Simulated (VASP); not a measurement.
# CaPb (P4/mmm) in VASP: a series of runs

Runs on CaPb. Level: r2SCAN. Tasks: single point.

Program: VASP 6.6.1. These are calculated values, not measurements. Logs are shortened: lines on timing, memory, paths and dates and some standing lists are left out, and cuts for length are marked.

**1. The cell of the first run**

It takes space group P4/mmm (No. 123, tetragonal). Conventional cell: a = 3.565 Å, b = 3.565 Å, c = 4.624 Å, α = 90.00°, β = 90.00°, γ = 90.00°. Within 4.7 Å of Ca (site symmetry 4/mmm) lie 8 Pb at 3.42 Å and 6 Ca at 3.56 to 4.62 Å. Within 4.7 Å of Pb (site symmetry 4/mmm) lie 8 Ca at 3.42 Å and 6 Pb at 3.56 to 4.62 Å.

**2. Single point, r2SCAN**

The input, POSCAR:

```
CaPb
1.0
    3.5648842157      0.0000000000      0.0000000000
    0.0000000000      3.5648842157      0.0000000000
    0.0000000000      0.0000000000      4.6241054539
Ca Pb
1 1
Direct
    0.0000000000      0.0000000000      0.0000000000
    0.5000000000      0.5000000000      0.5000000000
```

The input, INCAR.step1:

```
SYSTEM = CaPb
  ALGO = Normal
  EDIFF = 1E-4
  ENCUT = 520
  GGA = PE
  ISMEAR = 0
  LASPH = .TRUE.
  LCHARG = .FALSE.
  LREAL = .FALSE.
  LWAVE = .TRUE.
  NBANDS = 19
  NELM = 60
  PREC = Accurate
  SIGMA = 0.1
```

The input, INCAR.step2:

```
SYSTEM = CaPb
  ALGO = Normal
  EDIFF = 1E-7
  ENCUT = 520
  ISIF = 2
  ISMEAR = 0
  ISTART = 1
  LASPH = .TRUE.
  LCHARG = .TRUE.
  LELF = .TRUE.
  LMIXTAU = .TRUE.
  LREAL = .FALSE.
  LVHAR = .TRUE.
  LWAVE = .FALSE.
  METAGGA = R2SCAN
  NBANDS = 19
  NELM = 60
  PREC = Accurate
  SIGMA = 0.1
```

The input, KPOINTS:

```
k-points
0
G
  12 12 10
  0 0 0
```

Potentials or basis: VASP PAW PBE potentials, release 64 (Ca_sv, Pb_d).

Started as:

```
$ cat potpaw_PBE.64/Ca_sv/POTCAR potpaw_PBE.64/Pb_d/POTCAR > POTCAR
$ cp INCAR.step1 INCAR
$ mpirun -np 1 vasp_std > vasp.out
$ cp INCAR.step2 INCAR
$ mpirun -np 1 vasp_std > vasp.out
```

OUTCAR:

```text
SYSTEM = CaPb
   EDIFF = 1E-7
   ENCUT = 520
   ISIF = 2
   ISMEAR = 0
   ISTART = 1
   LASPH = .TRUE.
   LREAL = .FALSE.
   METAGGA = R2SCAN
   NELM = 60
   PREC = Accurate

 ion  position               nearest neighbor table
   1  0.000  0.000  0.000-   2 3.42   2 3.42   2 3.42   2 3.42   2 3.42   2 3.42   2 3.42   2 3.42

   2  0.500  0.500  0.500-   1 3.42   1 3.42   1 3.42   1 3.42   1 3.42   1 3.42   1 3.42   1 3.42

  LATTYP: Found a simple tetragonal cell.
 ALAT       =     3.5648842157
 C/A-ratio  =     1.2971264069

  Lattice vectors:

 A1 = (   3.5648842157,   0.0000000000,   0.0000000000)
 A2 = (   0.0000000000,   3.5648842157,   0.0000000000)
 A3 = (   0.0000000000,   0.0000000000,   4.6241054539)

Analysis of symmetry for initial positions (statically):
=====================================================================
 Subroutine PRICEL returns:
 Original cell was already a primitive cell.

 Routine SETGRP: Setting up the symmetry group for a
 simple tetragonal supercell.

 Subroutine GETGRP returns: Found 16 space group operations
 (whereof 16 operations were pure point group operations)
 out of a pool of 16 trial point group operations.

The static configuration has the point symmetry D_4h.

Analysis of symmetry for dynamics (positions and initial velocities):
=====================================================================
 Subroutine PRICEL returns:
 Original cell was already a primitive cell.

 Routine SETGRP: Setting up the symmetry group for a
 simple tetragonal supercell.

 Subroutine GETGRP returns: Found 16 space group operations
 (whereof 16 operations were pure point group operations)
 out of a pool of 16 trial point group operations.

The dynamic configuration has the point symmetry D_4h.

 Subroutine INISYM returns: Found 16 space group operations
 (whereof 16 operations are pure point group operations),
 and found     1 'primitive' translations

----------------------------------------------------------------------------------------

                                     Primitive cell

  volume of cell :      58.7650

  direct lattice vectors                    reciprocal lattice vectors
     3.564884216  0.000000000  0.000000000     0.280514019  0.000000000  0.000000000
     0.000000000  3.564884216  0.000000000     0.000000000  0.280514019  0.000000000
     0.000000000  0.000000000  4.624105454     0.000000000  0.000000000  0.216258044

  length of vectors
     3.564884216  3.564884216  4.624105454     0.280514019  0.280514019  0.216258044

  position of ions in fractional coordinates (direct lattice)
     0.000000000  0.000000000  0.000000000
     0.500000000  0.500000000  0.500000000

  ion indices of the primitive-cell ions
   primitive index   ion index
                 1           1
                 2           2

----------------------------------------------------------------------------------------

 KPOINTS: k-points

Automatic generation of k-mesh.
 Grid dimensions read from file:
 generate k-points for:   12   12   10

 Generating k-lattice:

  Cartesian coordinates                     Fractional coordinates (reciprocal lattice)
     0.023376168  0.000000000  0.000000000     0.083333333  0.000000000  0.000000000
     0.000000000  0.023376168  0.000000000     0.000000000  0.083333333  0.000000000
     0.000000000  0.000000000  0.021625804     0.000000000  0.000000000  0.100000000

  Length of vectors
     0.023376168  0.023376168  0.021625804

  Shift w.r.t. Gamma in fractional coordinates (k-lattice)
     0.000000000  0.000000000  0.000000000

 Subroutine IBZKPT returns following result:
 ===========================================

 Found    168 irreducible k-points:

 Following reciprocal coordinates:
            Coordinates               Weight
  0.000000  0.000000  0.000000      1.000000
  0.083333  0.000000  0.000000      4.000000
  0.166667  0.000000  0.000000      4.000000
  0.250000  0.000000  0.000000      4.000000
  0.333333  0.000000  0.000000      4.000000
  0.416667  0.000000  0.000000      4.000000
[... 16 lines left out ...]
  0.333333  0.333333  0.000000      4.000000
  0.416667  0.333333  0.000000      8.000000
 [... further k-points ...]
   k-points           NKPTS =    168   k-points in BZ     NKDIM =    168   number of bands    NBANDS=     19
   number of dos      NEDOS =    301   number of ions     NIONS =      2
   total plane-waves  NPLWV =  28224
   dimension x,y,z NGX =    28 NGY =   28 NGZ =   36
   dimension x,y,z NGXF=    56 NGYF=   56 NGZF=   72
   ions per type =               1   1
   NGX,Y,Z   is equivalent  to a cutoff of  13.06, 13.06, 12.94 a.u.
   NGXF,Y,Z  is equivalent  to a cutoff of  26.12, 26.12, 25.89 a.u.
 SYSTEM =  CaPb
   PREC   = accura    normal or accurate (medium, high low for compatibility)
   ISTART =      1    job   : 0-new  1-cont  2-samecut
   ICHARG =      0    charge: 1-file 2-atom 10-const
   ISPIN  =      1    spin polarized calculation?
   LNONCOLLINEAR =      F non collinear calculations
   LSORBIT =      F    spin-orbit coupling
   LASPH  =      T    aspherical Exc in radial PAW
   ENCUT  =  520.0 eV  38.22 Ry    6.18 a.u.   6.63  6.63  8.60*2*pi/ulx,y,z
   NELM   =     60;   NELMIN=  2; NELMDL=  0     # of ELM steps
   EDIFF  = 0.1E-06   stopping-criterion for ELM
   LREAL  =      F    real-space projection
   EDIFFG = 0.1E-05   stopping-criterion for IOM
   NSW    =      0    number of steps for IOM
   IBRION =     -1    ionic relax: 0-MD 1-quasi-New 2-CG
   NFREE  =      0    steps in history (QN), initial steepest desc. (CG)
   ISIF   =      2    stress and relaxation
   ISYM   =      2    0-nonsym 1-usesym 2-fastsym
   POTIM  = 0.5000    time-step for ionic-motion
   TEBEG  =    0.0;   TEEND  =   0.0 temperature during run
   PSTRESS=    0.0 pullay stress
   NELECT =      24.0000    total number of electrons
   NUPDOWN=      -1.0000    fix difference up-down
   EMIN   =  10.00;   EMAX   =-10.00  energy-range for DOS
   EFERMI =   0.00;   METHOD = LEGACY
   ISMEAR =     0;   SIGMA  =   0.10  broadening in eV -4-tet -1-fermi 0-gaus
   EFERMI_NEDOS =   21; number of points for ismear=-14 and -15
   IALGO  =     38    algorithm
   IMIX   =      4    mixing-type and parameters
     AMIX     =   0.40;   BMIX     =  1.00
     AMIX_MAG =   1.60;   BMIX_MAG =  1.00
  volume/ion in A,a.u.               =      29.38       198.28
  Fermi-wavevector in a.u.,A,eV,Ry     =   1.214616  2.295292 20.072571  1.475292
  Thomas-Fermi vector in A             =   2.350030
   LORBIT       =      0    0 simple, 1 ext, 2 COOP (PROOUT), +10 PAW based schemes
   METAGGA = R2SCAN    functional components
   LHFCALC =     F    Hartree Fock is set to
   AEXX    =    0.0000 exact exchange contribution
   IVDW    =     0    specifies the selected vdW correction
   LEPSILON=     F    determine dielectric tensor
   LRPA    =     F    only Hartree local field effects (RPA)
 non-spin polarized calculation
 Gauss-broadening in eV      SIGMA  =   0.10
  energy-cutoff  :      520.00
  volume of cell :       58.76
 maximum number of plane-waves:      1609
 NGX is ok and might be reduce to    28
   NGX = 13   NGY = 13   NGZ = 17

 number of electron      24.0000004 magnetization

 Free energy of the ion-electron system (eV)
  ---------------------------------------------------
  ext. energy  EPLUGINS =         0.00000000
  ---------------------------------------------------
  free energy    TOTEN  =       -64.62567611 eV

  energy without entropy =      -64.62378323  energy(sigma->0) =      -64.62472967

 E-fermi :   5.5635     XC(G=0): -10.2555

 val. band max:        5.5564502232   @ k =   0.3333   0.2500   0.3000
 cond. band min:       5.5845837930   @ k =   0.4167   0.2500   0.0000
 fundamental gap:      0.0281335698
 Fermi energy:         5.5635358451

 k-point     1 :       0.0000    0.0000    0.0000
  band No.  band energies     occupation
      1     -37.9096      2.00000
      2     -18.0227      2.00000
      3     -17.9811      2.00000
      4     -17.9811      2.00000
      5     -11.8023      2.00000
      6     -11.6064      2.00000
[... 11 lines left out ...]
     18       9.9249      0.00000
     19      10.2811      0.00000

 k-point     2 :       0.0833    0.0000    0.0000
  band No.  band energies     occupation
      1     -37.9086      2.00000
      2     -18.0213      2.00000
      3     -17.9945      2.00000
      4     -17.9800      2.00000
      5     -11.7907      2.00000
      6     -11.6006      2.00000
[... 11 lines left out ...]
     18      10.3920      0.00000
     19      10.6138      0.00000

 k-point     3 :       0.1667    0.0000    0.0000
  band No.  band energies     occupation
      1     -37.9058      2.00000
      2     -18.0310      2.00000
      3     -18.0178      2.00000
      4     -17.9770      2.00000
      5     -11.7621      2.00000
      6     -11.5820      2.00000
[... 11 lines left out ...]
     18      10.7091      0.00000
     19      11.1541      0.00000

 k-point     4 :       0.2500    0.0000    0.0000
  band No.  band energies     occupation
      1     -37.9019      2.00000
      2     -18.0804      2.00000
      3     -18.0129      2.00000
      4     -17.9729      2.00000
      5     -11.7306      2.00000
      6     -11.5912      2.00000
[... 11 lines left out ...]
     18      11.1993      0.00000
     19      11.3605      0.00000

 k-point     5 :       0.3333    0.0000    0.0000
  band No.  band energies     occupation
      1     -37.8981      2.00000
      2     -18.1292      2.00000
      3     -18.0080      2.00000
      4     -17.9688      2.00000
      5     -11.7075      2.00000
      6     -11.6095      2.00000
[... 11 lines left out ...]
     18      11.3327      0.00000
     19      11.8069      0.00000

 k-point     6 :       0.4167    0.0000    0.0000
  band No.  band energies     occupation
      1     -37.8952      2.00000
      2     -18.1646      2.00000
      3     -18.0044      2.00000
      4     -17.9658      2.00000
      5     -11.6947      2.00000
      6     -11.6228      2.00000
[... 11 lines left out ...]
     18      11.1251      0.00000
     19      12.4023      0.00000

 k-point     7 :       0.5000    0.0000    0.0000
  band No.  band energies     occupation
      1     -37.8942      2.00000
      2     -18.1775      2.00000
      3     -18.0030      2.00000
      4     -17.9647      2.00000
      5     -11.6907      2.00000
      6     -11.6277      2.00000
[... 11 lines left out ...]
     18      11.4599      0.00000
     19      12.1604      0.00000

 k-point     8 :       0.0833    0.0833    0.0000
  band No.  band energies     occupation
      1     -37.9076      2.00000
      2     -18.0200      2.00000
      3     -17.9945      2.00000
      4     -17.9922      2.00000
      5     -11.7786      2.00000
      6     -11.5955      2.00000
[... 256 lines left out ...]
 k-point    20 :       0.3333    0.2500    0.0000
  band No.  band energies     occupation
      1     -37.8906      2.00000
      2     -18.1149      2.00000
      3     -18.0613      2.00000
      4     -17.9954      2.00000
      5     -11.6600      2.00000
      6     -11.5969      2.00000
[... 11 lines left out ...]
     18      10.9779      0.00000
     19      12.0015      0.00000

 k-point    21 :       0.4167    0.2500    0.0000
  band No.  band energies     occupation
      1     -37.8878      2.00000
      2     -18.1487      2.00000
      3     -18.0569      2.00000
      4     -17.9911      2.00000
      5     -11.6764      2.00000
      6     -11.6126      2.00000
[... 11 lines left out ...]
     18      10.8726      0.00000
     19      11.7130      0.00000

 k-point    22 :       0.5000    0.2500    0.0000
  band No.  band energies     occupation
      1     -37.8868      2.00000
      2     -18.1610      2.00000
      3     -18.0553      2.00000
      4     -17.9896      2.00000
      5     -11.6824      2.00000
      6     -11.6184      2.00000
[... 11 lines left out ...]
     18      10.7857      0.00000
     19      11.8737      0.00000

 k-point    23 :       0.3333    0.3333    0.0000
  band No.  band energies     occupation
      1     -37.8868      2.00000
      2     -18.1107      2.00000
      3     -18.1040      2.00000
      4     -17.9891      2.00000
      5     -11.6848      2.00000
      6     -11.6002      2.00000
[... 11 lines left out ...]
     18      10.6215      0.00000
     19      11.5925      0.00000

 k-point    24 :       0.4167    0.3333    0.0000
  band No.  band energies     occupation
      1     -37.8841      2.00000
      2     -18.1407      2.00000
      3     -18.1019      2.00000
      4     -17.9845      2.00000
      5     -11.7028      2.00000
      6     -11.6143      2.00000
[... 11 lines left out ...]
     18      10.2247      0.00000
     19      11.5246      0.00000

 [... further k-points ...]

------------------------ aborting loop because EDIFF is reached ----------------------------------------

  FORCE on cell =-STRESS in cart. coord.  units (eV):
  Direction    XX          YY          ZZ          XY          YZ          ZX
  --------------------------------------------------------------------------------------
  -------------------------------------------------------------------------------------
  Total        0.0278798      0.0278798      0.0382238      0.0000000      0.0000000      0.0000000
  in kB        0.7601195      0.7601195      1.0421405      0.0000000      0.0000000      0.0000000
  external PRESSURE =       0.8541265 kB  Pullay stress =       0.0000000 kB

 VOLUME and BASIS-vectors are now :
 -----------------------------------------------------------------------------
  energy-cutoff  :      520.00
  volume of cell :       58.76
      direct lattice vectors                 reciprocal lattice vectors
     3.564884216  0.000000000  0.000000000     0.280514019  0.000000000  0.000000000
     0.000000000  3.564884216  0.000000000     0.000000000  0.280514019  0.000000000
     0.000000000  0.000000000  4.624105454     0.000000000  0.000000000  0.216258044

 POSITION                                       TOTAL-FORCE (eV/Angst)
 -----------------------------------------------------------------------------------
      0.00000      0.00000      0.00000         0.000000      0.000000      0.000000
      1.78244      1.78244      2.31205         0.000000      0.000000      0.000000
 -----------------------------------------------------------------------------------
    total drift:                                0.000000      0.000000      0.000000

  FREE ENERGIE OF THE ION-ELECTRON SYSTEM (eV)
  ---------------------------------------------------
  free  energy   TOTEN  =       -64.6256761135 eV

  energy  without entropy=      -64.6237832305  energy(sigma->0) =      -64.62472967
```

Wall time 8 min (1 thread of Intel Xeon Platinum 8375C at 2.90GHz (Ice Lake), shared host); peak memory 0.32 GiB.

What came out:

```yaml
Free_energy: -64.6257 eV
Pressure: 0.1 GPa
Band_gap_on_the_k_mesh: zero (bands 12 and 13 overlap by 3.47 eV)
```

Levels at points of the mesh, in eV from the Fermi level:
| k point | band 10 | band 11 | band 12 | band 13 | band 14 | band 15 |
| --- | --- | --- | --- | --- | --- | --- |
| (0.00, 0.00, 0.00) | -10.55 | -0.88 | 0.18 | 1.42 | 3.46 | 3.46 |
| (0.50, 0.00, 0.00) | -8.68 | -4.10 | -0.79 | 1.71 | 2.56 | 3.88 |
| (0.50, 0.50, 0.00) | -7.26 | -2.03 | -2.03 | 1.49 | 2.21 | 2.29 |
| (0.00, 0.00, 0.50) | -9.94 | -4.44 | 1.51 | 2.13 | 2.13 | 3.06 |
| (0.50, 0.00, 0.50) | -8.55 | -3.11 | -2.09 | 0.48 | 3.44 | 3.82 |
| (0.50, 0.50, 0.50) | -6.73 | -2.37 | -2.37 | -1.88 | 3.66 | 3.70 |

Caveat: the PAW data sets were made with another functional, which shifts forces and pressure a little; spin-orbit coupling is left out, which moves the levels of the heavy elements.

(Part 1 of 2 ends here.)
